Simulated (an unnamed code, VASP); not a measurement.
# Al16B16O47 (V_O hop (2.4 A)): VASP beside the unnamed code

One calculation is typed for both programs; each brings its own data sets. How far apart do they land? The unnamed-code run is a path of several images between two structures; VASP solves one of them, and the two are compared there.

Program: the unnamed code. Level of theory: plane waves, with VASP 6.6.1 beside it; PBEsol. Results are calculated unless marked as measured.

### Step 1. Starting point

The cell holds 79 atoms: 16 Al, 16 B and 47 O. Cell: a = 10.516 Å, b = 10.516 Å, c = 10.516 Å, α = 50.4°, β = 50.4°, γ = 50.4°. It derives from AlBO3 (AlBO3 (R-3c)). Nearest the centre at fractional (0.702, 0.548, 0.125): B29 at 0.83 Å, O79 at 1.07 Å, O46 at 2.12 Å, Al10 at 2.25 Å, Al5 at 2.36 Å, O57 at 2.44 Å, O58 at 2.47 Å, O71 at 2.53 Å.

### Step 2. The unnamed code: path of images, PBEsol

The unnamed code runs on its default PAW (the set named soft_2) files.

A single point takes one fixed geometry, so differences don't come from the geometry; what else differs is listed under the comparison.

Contents of input.yaml:

```yaml
crystal:
  lattice:
    - [4.47530425, 2.58381811, 9.15826506]
    - [-4.47530425, 2.58381811, 9.15826506]
    - [0.0, -5.16763623, 9.15826506]
  atoms:
    - { symbol: Al, position: [-0.00047925, 0.00061389, 6.878e-05] }
    - { symbol: Al, position: [0.24998913, 0.25083074, 0.24892191] }
    - { symbol: B, position: [0.12443932, 0.1248472, 0.12557196] }
    - { symbol: B, position: [0.37457503, 0.37568078, 0.3750878] }
    - { symbol: O, position: [0.12474155, 0.47136432, 0.27889757] }
    - { symbol: O, position: [0.47016402, 0.28008443, 0.12439377] }
    - { symbol: O, position: [0.22014399, 0.37577835, 0.02854] }
    - { symbol: O, position: [0.37481663, 0.0297063, 0.21985149] }
    - { symbol: O, position: [0.02947237, 0.221075, 0.3745827] }
    - { symbol: O, position: [0.27937945, 0.12572314, 0.47003085] }
    - { symbol: Al, position: [-0.00020165, 0.00052163, 0.49978996] }
    - { symbol: Al, position: [0.24966373, 0.2504691, 0.74973398] }
    - { symbol: B, position: [0.12473661, 0.12575116, 0.62450774] }
    - { symbol: B, position: [0.37474846, 0.37530238, 0.87372783] }
    - { symbol: O, position: [0.12480357, 0.47036024, 0.77961013] }
    - { symbol: O, position: [0.47118474, 0.28229734, 0.62076325] }
    - { symbol: O, position: [0.22000778, 0.37566646, 0.52917529] }
    - { symbol: O, position: [0.37472266, 0.03024335, 0.72028749] }
    - { symbol: O, position: [0.02935377, 0.22105807, 0.87456641] }
    - { symbol: O, position: [0.27937613, 0.12359093, 0.97140114] }
    - { symbol: Al, position: [-0.00168927, 0.50070781, 0.00049457] }
    - { symbol: Al, position: [0.25115037, 0.74976298, 0.24956417] }
    - { symbol: B, position: [0.12473637, 0.62572591, 0.12453137] }
    - { symbol: B, position: [0.3745708, 0.8764391, 0.37497824] }
    - { symbol: O, position: [0.12465296, 0.97064855, 0.27989384] }
    - { symbol: O, position: [0.47356198, 0.7702082, 0.13018583] }
    - { symbol: O, position: [0.22038546, 0.87530139, 0.0293301] }
    - { symbol: O, position: [0.37604914, 0.52932372, 0.2204228] }
    - { symbol: O, position: [0.02932132, 0.72170469, 0.37448598] }
    - { symbol: O, position: [0.27951663, 0.62524512, 0.47008317] }
    - { symbol: Al, position: [-0.00051967, 0.50132928, 0.4994359] }
    - { symbol: Al, position: [0.24995564, 0.75019098, 0.74963104] }
    - { symbol: B, position: [0.12502822, 0.62468048, 0.62541093] }
    - { symbol: B, position: [0.3745499, 0.87558947, 0.87474191] }
    - { symbol: O, position: [0.12473835, 0.97125459, 0.7790053] }
    - { symbol: O, position: [0.47036601, 0.78016282, 0.62499988] }
    - { symbol: O, position: [0.2201082, 0.87570052, 0.52919384] }
    - { symbol: O, position: [0.37509546, 0.52998161, 0.71922871] }
    - { symbol: O, position: [0.02907635, 0.72093938, 0.87495127] }
    - { symbol: O, position: [0.27915272, 0.62561125, 0.97018484] }
    - { symbol: Al, position: [0.50129041, -0.00361498, 0.00114606] }
    - { symbol: Al, position: [0.74797483, 0.25577272, 0.24596873] }
    - { symbol: B, position: [0.62472633, 0.1257512, 0.12450707] }
    - { symbol: B, position: [0.87490589, 0.37516741, 0.37457094] }
    - { symbol: O, position: [0.96994025, 0.28017065, 0.12501138] }
    - { symbol: O, position: [0.71985624, 0.37448047, 0.02751043] }
    - { symbol: O, position: [0.87438902, 0.0310004, 0.22028177] }
    - { symbol: O, position: [0.5295422, 0.2221442, 0.37437899] }
    - { symbol: O, position: [0.77827102, 0.129482, 0.46795725] }
    - { symbol: Al, position: [0.50043237, 0.00020261, 0.49993594] }
    - { symbol: Al, position: [0.74903568, 0.25033318, 0.75005237] }
    - { symbol: B, position: [0.62472617, 0.12712144, 0.62313409] }
    - { symbol: B, position: [0.87489551, 0.37527273, 0.87382889] }
    - { symbol: O, position: [0.62456848, 0.47110538, 0.77863846] }
    - { symbol: O, position: [0.97009578, 0.28023172, 0.6245333] }
    - { symbol: O, position: [0.71994086, 0.37586723, 0.52810899] }
    - { symbol: O, position: [0.87473296, 0.02998324, 0.72000833] }
    - { symbol: O, position: [0.52889567, 0.22049388, 0.87430102] }
    - { symbol: O, position: [0.77911011, 0.12527145, 0.97010003] }
    - { symbol: Al, position: [0.49948338, 0.50081466, -0.00086854] }
    - { symbol: Al, position: [0.7499723, 0.75113261, 0.24944998] }
    - { symbol: B, position: [0.62471922, 0.60787724, 0.14240772] }
    - { symbol: B, position: [0.87472056, 0.87650895, 0.37496985] }
    - { symbol: O, position: [0.62490736, 0.97162887, 0.27915574] }
    - { symbol: O, position: [0.9703202, 0.78007307, 0.12464385] }
    - { symbol: O, position: [0.72072741, 0.8755993, 0.02911072] }
    - { symbol: O, position: [0.87343428, 0.52983759, 0.22093062] }
    - { symbol: O, position: [0.52961126, 0.72276139, 0.37579177] }
    - { symbol: O, position: [0.77930464, 0.62586133, 0.47017745] }
    - { symbol: Al, position: [0.50154103, 0.50428234, 0.49441006] }
    - { symbol: Al, position: [0.74817445, 0.7490946, 0.75389604] }
    - { symbol: B, position: [0.62474476, 0.62574844, 0.62451278] }
    - { symbol: B, position: [0.87491168, 0.87552898, 0.87466458] }
    - { symbol: O, position: [0.6247265, 0.9720315, 0.77821986] }
    - { symbol: O, position: [0.97008569, 0.77884737, 0.62666823] }
    - { symbol: O, position: [0.72057401, 0.8759452, 0.52977093] }
    - { symbol: O, position: [0.87464611, 0.53039409, 0.72056138] }
    - { symbol: O, position: [0.52873264, 0.72114398, 0.87467586] }
    - { symbol: O, position: [0.77588441, 0.6200628, 0.98007944] }
basis:
  ecutwfc: 420
  xc_grid: 2
hamiltonian:
  xc: pbesol
kpoints:
  mp_grid: { grid: [1, 1, 1], shift: [0.25, 0.25, 0.25] }
scf:
  occupations: { method: fixed }
  max_iter: 150
output:
  forces: true
neb:
  images: 5
  f_tol: 0.04
  climbing: true
  initial_path: idpp
  max_iterations: 45
  order_check: false
  final_atoms:
    - { symbol: Al, position: [-0.00047421, 0.00033577, 0.00033293] }
    - { symbol: Al, position: [0.24975212, 0.25078852, 0.24916715] }
    - { symbol: B, position: [0.12555323, 0.12584255, 0.12366669] }
    - { symbol: B, position: [0.3748571, 0.37540394, 0.37457506] }
    - { symbol: O, position: [0.12512253, 0.47119096, 0.27914086] }
    - { symbol: O, position: [0.47029478, 0.27998344, 0.12459343] }
    - { symbol: O, position: [0.21937837, 0.3759069, 0.0289576] }
    - { symbol: O, position: [0.37505653, 0.02991461, 0.21991714] }
    - { symbol: O, position: [0.02931276, 0.22093518, 0.37469186] }
    - { symbol: O, position: [0.27912296, 0.12555684, 0.47023616] }
    - { symbol: Al, position: [-8.102e-05, 0.00064289, 0.49950534] }
    - { symbol: Al, position: [0.24985323, 0.25050241, 0.74944257] }
    - { symbol: B, position: [0.12462233, 0.12556527, 0.62473785] }
    - { symbol: B, position: [0.37386648, 0.37558345, 0.87427229] }
    - { symbol: O, position: [0.12089732, 0.47201607, 0.7813027] }
    - { symbol: O, position: [0.47151846, 0.28023025, 0.6225666] }
    - { symbol: O, position: [0.22040415, 0.37555537, 0.52922803] }
    - { symbol: O, position: [0.37465621, 0.03020914, 0.72005434] }
    - { symbol: O, position: [0.029306, 0.22083607, 0.87467144] }
    - { symbol: O, position: [0.27974837, 0.12562099, 0.96935214] }
    - { symbol: Al, position: [-0.00539959, 0.50230557, 0.00329285] }
    - { symbol: Al, position: [0.25397264, 0.74900159, 0.24812502] }
    - { symbol: B, position: [0.12462771, 0.62558033, 0.12473576] }
    - { symbol: B, position: [0.3747871, 0.87574619, 0.37450675] }
    - { symbol: O, position: [0.12679812, 0.97091421, 0.27785251] }
    - { symbol: O, position: [0.48013509, 0.77675492, 0.11909883] }
    - { symbol: O, position: [0.22065061, 0.87549335, 0.02940454] }
    - { symbol: O, position: [0.37478513, 0.52958686, 0.22013467] }
    - { symbol: O, position: [0.02987824, 0.72141573, 0.37496576] }
    - { symbol: O, position: [0.27832261, 0.62556833, 0.47104962] }
    - { symbol: Al, position: [4.786e-05, 0.50125435, 0.4991885] }
    - { symbol: Al, position: [0.25018028, 0.7498882, 0.74930504] }
    - { symbol: B, position: [0.12322505, 0.62556942, 0.62614737] }
    - { symbol: B, position: [0.37392187, 0.87574014, 0.87427952] }
    - { symbol: O, position: [0.12465122, 0.97093097, 0.77921716] }
    - { symbol: O, position: [0.47021463, 0.77994488, 0.62423571] }
    - { symbol: O, position: [0.22013375, 0.87558116, 0.528959] }
    - { symbol: O, position: [0.37441756, 0.52972742, 0.71946781] }
    - { symbol: O, position: [0.02825873, 0.72077224, 0.87487297] }
    - { symbol: O, position: [0.27875388, 0.62539336, 0.9700843] }
    - { symbol: Al, position: [0.50063868, -0.00088277, -0.00029721] }
    - { symbol: Al, position: [0.74966397, 0.25201729, 0.24872273] }
    - { symbol: B, position: [0.6246504, 0.12557228, 0.12470927] }
    - { symbol: B, position: [0.87508785, 0.37540088, 0.37542621] }
    - { symbol: O, position: [0.9702325, 0.28032689, 0.12424437] }
    - { symbol: O, position: [0.72053172, 0.37684521, 0.02831244] }
    - { symbol: O, position: [0.87458867, 0.03017006, 0.22071716] }
    - { symbol: O, position: [0.52944331, 0.2212311, 0.37429635] }
    - { symbol: O, position: [0.7800135, 0.12551875, 0.46962472] }
    - { symbol: Al, position: [0.50018833, 0.00035289, 0.49962008] }
    - { symbol: Al, position: [0.74903952, 0.25080631, 0.74982216] }
    - { symbol: B, position: [0.62569244, 0.12528999, 0.62381628] }
    - { symbol: B, position: [0.87520276, 0.37541547, 0.87466146] }
    - { symbol: O, position: [0.62449913, 0.47099649, 0.77906345] }
    - { symbol: O, position: [0.97015073, 0.2801962, 0.62470757] }
    - { symbol: O, position: [0.71997022, 0.37564664, 0.52869959] }
    - { symbol: O, position: [0.8747104, 0.03029393, 0.72006281] }
    - { symbol: O, position: [0.5286707, 0.22097538, 0.87476847] }
    - { symbol: O, position: [0.779012, 0.12557596, 0.97034785] }
    - { symbol: Al, position: [0.49923895, 0.50034186, -0.00021442] }
    - { symbol: Al, position: [0.74958043, 0.75080427, 0.25011435] }
    - { symbol: B, position: [0.64249932, 0.62559531, 0.10682524] }
    - { symbol: B, position: [0.87506985, 0.87556039, 0.37552342] }
    - { symbol: O, position: [0.62476188, 0.97116133, 0.2790553] }
    - { symbol: O, position: [0.97030184, 0.78014754, 0.12486333] }
    - { symbol: O, position: [0.72105693, 0.8742945, 0.02882907] }
    - { symbol: O, position: [0.87590838, 0.53043261, 0.22174822] }
    - { symbol: O, position: [0.5292256, 0.72156768, 0.37456932] }
    - { symbol: O, position: [0.77926394, 0.62573166, 0.47060252] }
    - { symbol: Al, position: [0.50126181, 0.50214867, 0.49535306] }
    - { symbol: Al, position: [0.74607996, 0.74879393, 0.75479177] }
    - { symbol: B, position: [0.62462866, 0.62555702, 0.624731] }
    - { symbol: B, position: [0.87471231, 0.87571747, 0.87416413] }
    - { symbol: O, position: [0.62511821, 0.97081435, 0.77913376] }
    - { symbol: O, position: [0.96807414, 0.77912976, 0.62846608] }
    - { symbol: O, position: [0.72038447, 0.87522799, 0.53000573] }
    - { symbol: O, position: [0.87450034, 0.5303573, 0.72110454] }
    - { symbol: O, position: [0.52759376, 0.72070545, 0.87345371] }
    - { symbol: O, position: [0.63029081, 0.47442233, 1.26917576] }
```

Started as:

```bash
$ dft run input.yaml --threads 4 --pin off --max-ram 14131MiB --backend cpu --events-out ev --progress --plain --runs-dir out
```

Numbers of over 12 decimals in the logs are rounded to 6 here.

The program printed:

```text
Warning: neb: disabling space-group detection — the band's intermediate images generally break the endpoint symmetry, so the full k-mesh is solved, and no spatial operation symmetrises the density, except that a semilocal band can use its path's symmetry ahead of convergence
Engine: dft, x86_64-unknown-linux-gnu
Pseudopotentials: kind: paw
Pseudopotential: Al, paw, valence charge 3, recommended cutoff 420 eV (normal), Al.paw
Pseudopotential: B, paw, valence charge 3, recommended cutoff 420 eV (normal), B.paw
Pseudopotential: O, paw, valence charge 6, recommended cutoff 420 eV (normal), O.paw
Functional definition: PBEsol
  exchange = pbesol_x
  correlation = pbesol_c
parallel-image band execution: 4 concurrent image workers
NEB image 0
Crystal: 79 atoms, lattice volume = 635.403 Å³
Basis set: ecut = 420 eV, 12439 PW (Γ), exchange–correlation on 144×144×144 points (8 copies of the dense FFT grid, shifted against one another)
Bands: 268, of which v1, the nominal top of the filled ones, is band 189 counted from 1 (188 counted from 0)
Symmetry: 1 space group operations
k-points: 1
Non-local potential: Al, projectors of the file, l = 0: 2, l = 1: 2, l = 2: 1
Non-local potential: B, projectors of the file, l = 0: 2, l = 1: 2, l = 2: 1
Non-local potential: O, projectors of the file, l = 0: 2, l = 1: 2, l = 2: 1
PAW form: soft (Blöchl's): semilocal exchange-correlation on the pseudo side does not see the compensation charge
PAW frozen core: Al, regenerated for the run's functional, and the local potential with it (the file was generated under x = pbe(κ = 0.804, μ = 0.219515), c = pbe(β = 0.066725))
PAW frozen core: B, regenerated for the run's functional, and the local potential with it (the file was generated under x = pbe(κ = 0.804, μ = 0.219515), c = pbe(β = 0.066725))
PAW frozen core: O, regenerated for the run's functional, and the local potential with it (the file was generated under x = pbe(κ = 0.804, μ = 0.219515), c = pbe(β = 0.066725))
PAW one-centre angular grid: Al, 110 points (default); XC on 64 Gauss nodes
PAW one-centre angular grid: B, 110 points (default); XC on 64 Gauss nodes
PAW one-centre angular grid: O, 110 points (default); XC on 64 Gauss nodes
Initial density: superposition of atomic densities (neutral atoms: chi_scale 0, normalization atom), corrected by the library's trained network
Initial wavefunctions: pseudopotential atomic-orbital guess
Functional: x = pbesol(κ = 0.804, μ = 0.123457), c = pbesol(β = 0.046)
SCF iter   1: F=—  HF=-37290.774727 eV  |F-HF|=—  |Δ(HF+E_count)|=         —  Δρ=1.42e-2  dr2=9.62e-1  ethr=1.77e-3  ⟨swp⟩=5.0  Hψ=848  notcnv=0  defer=76
preconditioner: auto → Resta (q_TF=auto, 2.502 Å⁻¹)  ε∞=3.6  [insulator: Δε(μ)=3.899 eV  Ē_g=17.641 eV  n_scr=180 (ndim 8)  ℏωp=28.6 eV  f_vac=0.000  ε∞_Penn≈3.6]
SCF iter   2: F=—  HF=-37290.477007 eV  |F-HF|=—  |Δ(HF+E_count)|=   2.98e-1  Δρ=2.25e-3  dr2=3.36e-2  ethr=2.54e-4  ⟨swp⟩=2.0  Hψ=421  notcnv=0  defer=76
SCF iter   3: F=—  HF=-37290.473324 eV  |F-HF|=—  |Δ(HF+E_count)|=   3.68e-3  Δρ=1.18e-3  dr2=8.60e-3  ethr=8.90e-6  ⟨swp⟩=4.0  Hψ=389  notcnv=0  defer=77
SCF iter   4: F=—  HF=-37290.472248 eV  |F-HF|=—  |Δ(HF+E_count)|=   1.08e-3  Δρ=1.83e-4  dr2=2.20e-4  ethr=2.28e-6  ⟨swp⟩=3.0  Hψ=343  notcnv=0  defer=77
SCF iter   5: F=—  HF=-37290.472248 eV  |F-HF|=—  |Δ(HF+E_count)|=   6.06e-7  Δρ=1.34e-4  dr2=7.91e-5  ethr=5.81e-8  ⟨swp⟩=2.0  Hψ=385  notcnv=0  defer=77
SCF iter   6: F=—  HF=-37290.471921 eV  |F-HF|=—  |Δ(HF+E_count)|=   3.27e-4  Δρ=2.31e-5  dr2=2.74e-6  ethr=2.09e-8  ⟨swp⟩=2.0  Hψ=442  notcnv=0  defer=76
SCF iter   7: F=—  HF=-37290.471921 eV  |F-HF|=—  |Δ(HF+E_count)|=   1.63e-8  Δρ=5.56e-6  dr2=1.59e-7  ethr=7.25e-10  ⟨swp⟩=2.0  Hψ=341  notcnv=0  defer=76
SCF iter   8: F=-37290.471921 eV  HF=-37290.471921 eV  |F-HF|=2.52e-8  |Δ(HF+E_count)|=   1.49e-8  Δρ=2.99e-6  dr2=3.67e-8  ethr=2.65e-11  ⟨swp⟩=4.0  Hψ=779  notcnv=0
SCF 1 converged in 8 iterations: F = -37290.471921 eV  dr2 = 3.67e-8
  greatest PAW one-centre occupation: 0.860 electrons in one spin orbital (limit 2), on the O atom at site 67 (counted from 0), in its partial waves of l = 0
NSCF: frozen V_eff on 1 k-points
NEB image 6
SCF iter   1: F=—  HF=-37290.774735 eV  |F-HF|=—  |Δ(HF+E_count)|=         —  Δρ=1.42e-2  dr2=9.62e-1  ethr=1.77e-3  ⟨swp⟩=5.0  Hψ=848  notcnv=0  defer=76
preconditioner: auto → Resta (q_TF=auto, 2.502 Å⁻¹)  ε∞=3.6  [insulator: Δε(μ)=3.898 eV  Ē_g=17.641 eV  n_scr=180 (ndim 8)  ℏωp=28.6 eV  f_vac=0.000  ε∞_Penn≈3.6]
SCF iter   2: F=—  HF=-37290.476968 eV  |F-HF|=—  |Δ(HF+E_count)|=   2.98e-1  Δρ=2.25e-3  dr2=3.36e-2  ethr=2.54e-4  ⟨swp⟩=2.0  Hψ=421  notcnv=0  defer=76
SCF iter   3: F=—  HF=-37290.473318 eV  |F-HF|=—  |Δ(HF+E_count)|=   3.65e-3  Δρ=1.17e-3  dr2=8.58e-3  ethr=8.88e-6  ⟨swp⟩=4.0  Hψ=389  notcnv=0  defer=77
[...]
this run last wrote the band of iteration 14 to <dir>
--- NEB band (7 images, 14 band iterations, 528 SCF iterations) ---
  forward barrier  = 4.158063 eV
  backward barrier = 4.158060 eV
  climbing image's point = of an order that was not read
  energies are F+E_penalty+E_count in eV, relative to image 0
  image     s (Å)  Δ vs image 0  max|band force component| (eV/Å)
      0    0.0000      0.000000                                 —
      1    0.5628      1.556417                          3.164e-2
  *   2    1.1256      4.158063                          3.803e-2
      3    1.7301      2.918968                          1.580e-2
      4    2.3347      1.829677                          8.450e-3
      5    2.9393      0.638413                          2.671e-3
      6    3.5439      0.000003                                 —
  climbing-image geometry (image 2):
  cell:  # Å, volume = 635.4026 Å³
    - [4.47530425, 2.58381811, 9.15826506]
    - [-4.47530425, 2.58381811, 9.15826506]
    - [0.0, -5.16763623, 9.15826506]
  atoms:
    - { symbol: Al, position: [-0.00217677, 0.00131458, 0.000717517] }
    - { symbol: Al, position: [0.249585, 0.248690, 0.253706] }
    - { symbol: B, position: [0.127881, 0.118263, 0.128788] }
    - { symbol: B, position: [0.375416, 0.375488, 0.376739] }
    - { symbol: O, position: [0.127103, 0.470360, 0.281460] }
    - { symbol: O, position: [0.469928, 0.278196, 0.126750] }
    - { symbol: O, position: [0.224431, 0.371836, 0.032389] }
    - { symbol: O, position: [0.374254, 0.028795, 0.223027] }
    - { symbol: O, position: [0.030416, 0.216895, 0.379216] }
    - { symbol: O, position: [0.277777, 0.124604, 0.472507] }
    - { symbol: Al, position: [-0.00013718, -0.00204698, 0.502737] }
    - { symbol: Al, position: [0.247929, 0.250528, 0.752499] }
    - { symbol: B, position: [0.123742, 0.124541, 0.627206] }
    - { symbol: B, position: [0.376898, 0.374828, 0.875666] }
    - { symbol: O, position: [0.122642, 0.469324, 0.784967] }
    - { symbol: O, position: [0.469491, 0.280696, 0.624939] }
    - { symbol: O, position: [0.219658, 0.376482, 0.530445] }
    - { symbol: O, position: [0.371480, 0.031549, 0.720589] }
    - { symbol: O, position: [0.028035, 0.222225, 0.875391] }
    - { symbol: O, position: [0.280884, 0.122763, 0.972816] }
    - { symbol: Al, position: [0.00724192, 0.490060, 0.011585] }
    - { symbol: Al, position: [0.248489, 0.747476, 0.253055] }
    - { symbol: B, position: [0.123314, 0.625089, 0.127199] }
    - { symbol: B, position: [0.374987, 0.873820, 0.377213] }
    - { symbol: O, position: [0.127236, 0.964412, 0.283317] }
    - { symbol: O, position: [0.467614, 0.780538, 0.125693] }
    - { symbol: O, position: [0.216052, 0.876655, 0.031427] }
    - { symbol: O, position: [0.376634, 0.529659, 0.221364] }
    - { symbol: O, position: [0.026846, 0.722101, 0.375630] }
    - { symbol: O, position: [0.275547, 0.625248, 0.473997] }
    - { symbol: Al, position: [-0.000323518, 0.499934, 0.500723] }
    - { symbol: Al, position: [0.248683, 0.749237, 0.751667] }
    - { symbol: B, position: [0.121577, 0.623157, 0.630541] }
    - { symbol: B, position: [0.366563, 0.876960, 0.874084] }
    - { symbol: O, position: [0.124042, 0.969977, 0.781223] }
    - { symbol: O, position: [0.468977, 0.779078, 0.624151] }
    - { symbol: O, position: [0.220296, 0.873018, 0.531616] }
    - { symbol: O, position: [0.374240, 0.528709, 0.722124] }
    - { symbol: O, position: [0.029060, 0.717566, 0.878656] }
    - { symbol: O, position: [0.276893, 0.623855, 0.972449] }
    - { symbol: Al, position: [0.498645, 0.00524383, 0.000816962] }
    - { symbol: Al, position: [0.749178, 0.254440, 0.248544] }
    - { symbol: B, position: [0.624541, 0.124061, 0.126192] }
    - { symbol: B, position: [0.876228, 0.372128, 0.381167] }
[...]
- { symbol: Al, position: [0.496477, 0.00150633, 0.499451] }
    - { symbol: Al, position: [0.750763, 0.248579, 0.751744] }
    - { symbol: B, position: [0.624165, 0.128319, 0.624218] }
    - { symbol: B, position: [0.873132, 0.376239, 0.874817] }
[...]
- { symbol: Al, position: [0.497646, 0.498055, 0.00146951] }
    - { symbol: Al, position: [0.749585, 0.747913, 0.251929] }
    - { symbol: B, position: [0.624899, 0.679495, 0.036467] }
    - { symbol: B, position: [0.874301, 0.877677, 0.370661] }
[...]
- { symbol: O, position: [0.529590, 0.720072, 0.375528] }
    - { symbol: O, position: [0.778475, 0.625033, 0.473052] }
    - { symbol: Al, position: [0.499950, 0.501395, 0.499460] }
    - { symbol: Al, position: [0.745151, 0.758741, 0.734475] }
    - { symbol: B, position: [0.623291, 0.624277, 0.626120] }
    - { symbol: B, position: [0.875085, 0.872391, 0.877238] }
    - { symbol: O, position: [0.622186, 0.973737, 0.779584] }
    - { symbol: O, position: [0.965748, 0.777354, 0.631017] }
    - { symbol: O, position: [0.717671, 0.879173, 0.523940] }
    - { symbol: O, position: [0.872803, 0.531536, 0.720681] }
    - { symbol: O, position: [0.519487, 0.722052, 0.869682] }
    - { symbol: O, position: [0.784089, 0.580500, 1.031127] }
```

Elapsed: 5.7 min, on 4 threads of Intel Xeon Platinum 8559C (Emerald Rapids), shared host; peak memory 3.9 GiB.

The column dr2 measures how far the density is from self-consistency, as an energy; F and HF (Harris–Foulkes) agree once it is small.

(Part 1 of 3 ends here.)

[Lines on the potential files, build, host, timing and source positions are cut from VASP's logs without a mark.]

[Logs are printed without paths, hosts, clocks, repeated set-up lines and the standing remarks that a program may print on its own settings, such as how far it seeks lower states.]

[Hosts, paths, dates, database ids (printed as entryN), source tags and the programs' standing remarks are cut or masked in the printed files.]

[VASP runs that did not converge can be left out without a line of their own.]
